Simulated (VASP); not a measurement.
Set up this calculation in VASP 6.6.1, as the native input.

```yaml
Task: single point
Functional: HSE06
Potentials_or_basis: VASP PAW PBE potentials, release 64 (Cr_pv, Cl, O)
Cutoff: 520 eV
k_mesh: 6 × 6 × 1
Occupations: gaussian, width 0.05 eV
Spin: collinear spin, ferromagnetic start
Starting_moments: "[3.0, 3.0, 0.0, 0.0, 0.0, 0.0] μB"
Dipole_correction: yes
Grid_for_exact_exchange_PRECFOCK: Fast
Screening_parameter: 0.2 1/A
Further_INCAR_settings: ALGO = Normal; EDIFF = 1e-07; NBANDS = 38
```

Slab: CrClO, a slab with vacuum.

```xyz
6
Lattice="3.1901 0.0000 0.0000 0.0000 3.8666 0.0000 0.0000 0.0000 23.0670" Properties=species:S:1:pos:R:3 pbc="T T T"
Cr    1.5950    1.9333   10.6732
Cr    0.0000    0.0000   12.3938
Cl    0.0000    1.9333    8.9711
Cl    1.5950    0.0000   14.0958
O     1.5950    0.0000   11.1235
O     0.0000    1.9333   11.9435
```

These files were run (other wordings do the same):

POSCAR

```
CrClO                                   
1.0
    3.1900756200      0.0000000000      0.0000000000
    0.0000000000      3.8665605400      0.0000000000
    0.0000000000      0.0000000000     23.0669588340
  Cr              Cl              O             
     2     2     2
Direct
     0.5000000000000000    0.5000000000000000    0.4627030077750362
     0.0000000000000000    0.0000000000000000    0.5372969922249640
     0.0000000000000000    0.5000000000000000    0.3889173590621189
     0.5000000000000000    0.0000000000000000    0.6110826409378812
     0.5000000000000000    0.0000000000000000    0.4822262927312912
     0.0000000000000000    0.5000000000000000    0.5177737072687086
```

INCAR.step1

```
ALGO = Normal
DIPOL = 0.5 0.5 0.500
EDIFF = 1E-5
ENCUT = 520
GGA = PE
IDIPOL = 3
ISIF = 2
ISMEAR = 0
ISPIN = 2
KPAR = 4
LASPH = T
LCHARG = F
LDIPOL = T
LMAXMIX = 4
LORBIT = 11
LREAL = F
LVACPOTAV = T
LVHAR = T
LWAVE = T
MAGMOM = 3 3 0 0 0 0
NBANDS = 38
NELM = 120
PREC = Accurate
SIGMA = 0.05
```

INCAR.step2

```
ALGO = Normal
DIPOL = 0.5 0.5 0.500
EDIFF = 1E-7
ENCUT = 520
GGA = PE
HFSCREEN = 0.2
IDIPOL = 3
ISIF = 2
ISMEAR = 0
ISPIN = 2
ISTART = 1
KPAR = 4
LASPH = T
LCHARG = F
LDIPOL = T
LHFCALC = T
LMAXMIX = 4
LORBIT = 11
LREAL = F
LVACPOTAV = T
LVHAR = T
LWAVE = F
MAGMOM = 3 3 0 0 0 0
NBANDS = 38
NELM = 120
PREC = Accurate
PRECFOCK = Fast
SIGMA = 0.05
```

KPOINTS

```
k-points
0
Gamma
  6 6 1
```

Potentials or basis: VASP PAW PBE potentials, release 64 (Cr_pv, Cl, O).

Launch:

```bash
$ cat potpaw_PBE.64/Cr_pv/POTCAR potpaw_PBE.64/Cl/POTCAR potpaw_PBE.64/O/POTCAR > POTCAR
$ cp INCAR.step1 INCAR
$ mpirun -np 4 vasp_std > vasp.out
$ cp INCAR.step2 INCAR
$ mpirun -np 4 vasp_std > vasp.out
```

Results of the run:

- Largest force: 0.293 eV/Å
- Band gap on the k mesh: 3.35 eV, indirect (least direct gap 3.52 eV)
- Net moment: 6.00 μB per cell
- Site moments: Cr +2.92; Cl -0.02; O -0.02 μB
- Valence electrons inside the program's atomic spheres: Cr 10.57; Cl 5.16; O 5.09
- Ionisation potential of the upper face: 7.67 eV

Caveat: the PAW data sets were made with another functional, which shifts forces and pressure a little; only a ferromagnetic start was run, and an antiferromagnetic order may lie lower in energy.

Run time: 84 min on 4 MPI ranks on Intel(R) Xeon(R) 6975P-C (Granite Rapids) (shared host), peak memory 0.86 GiB a rank.
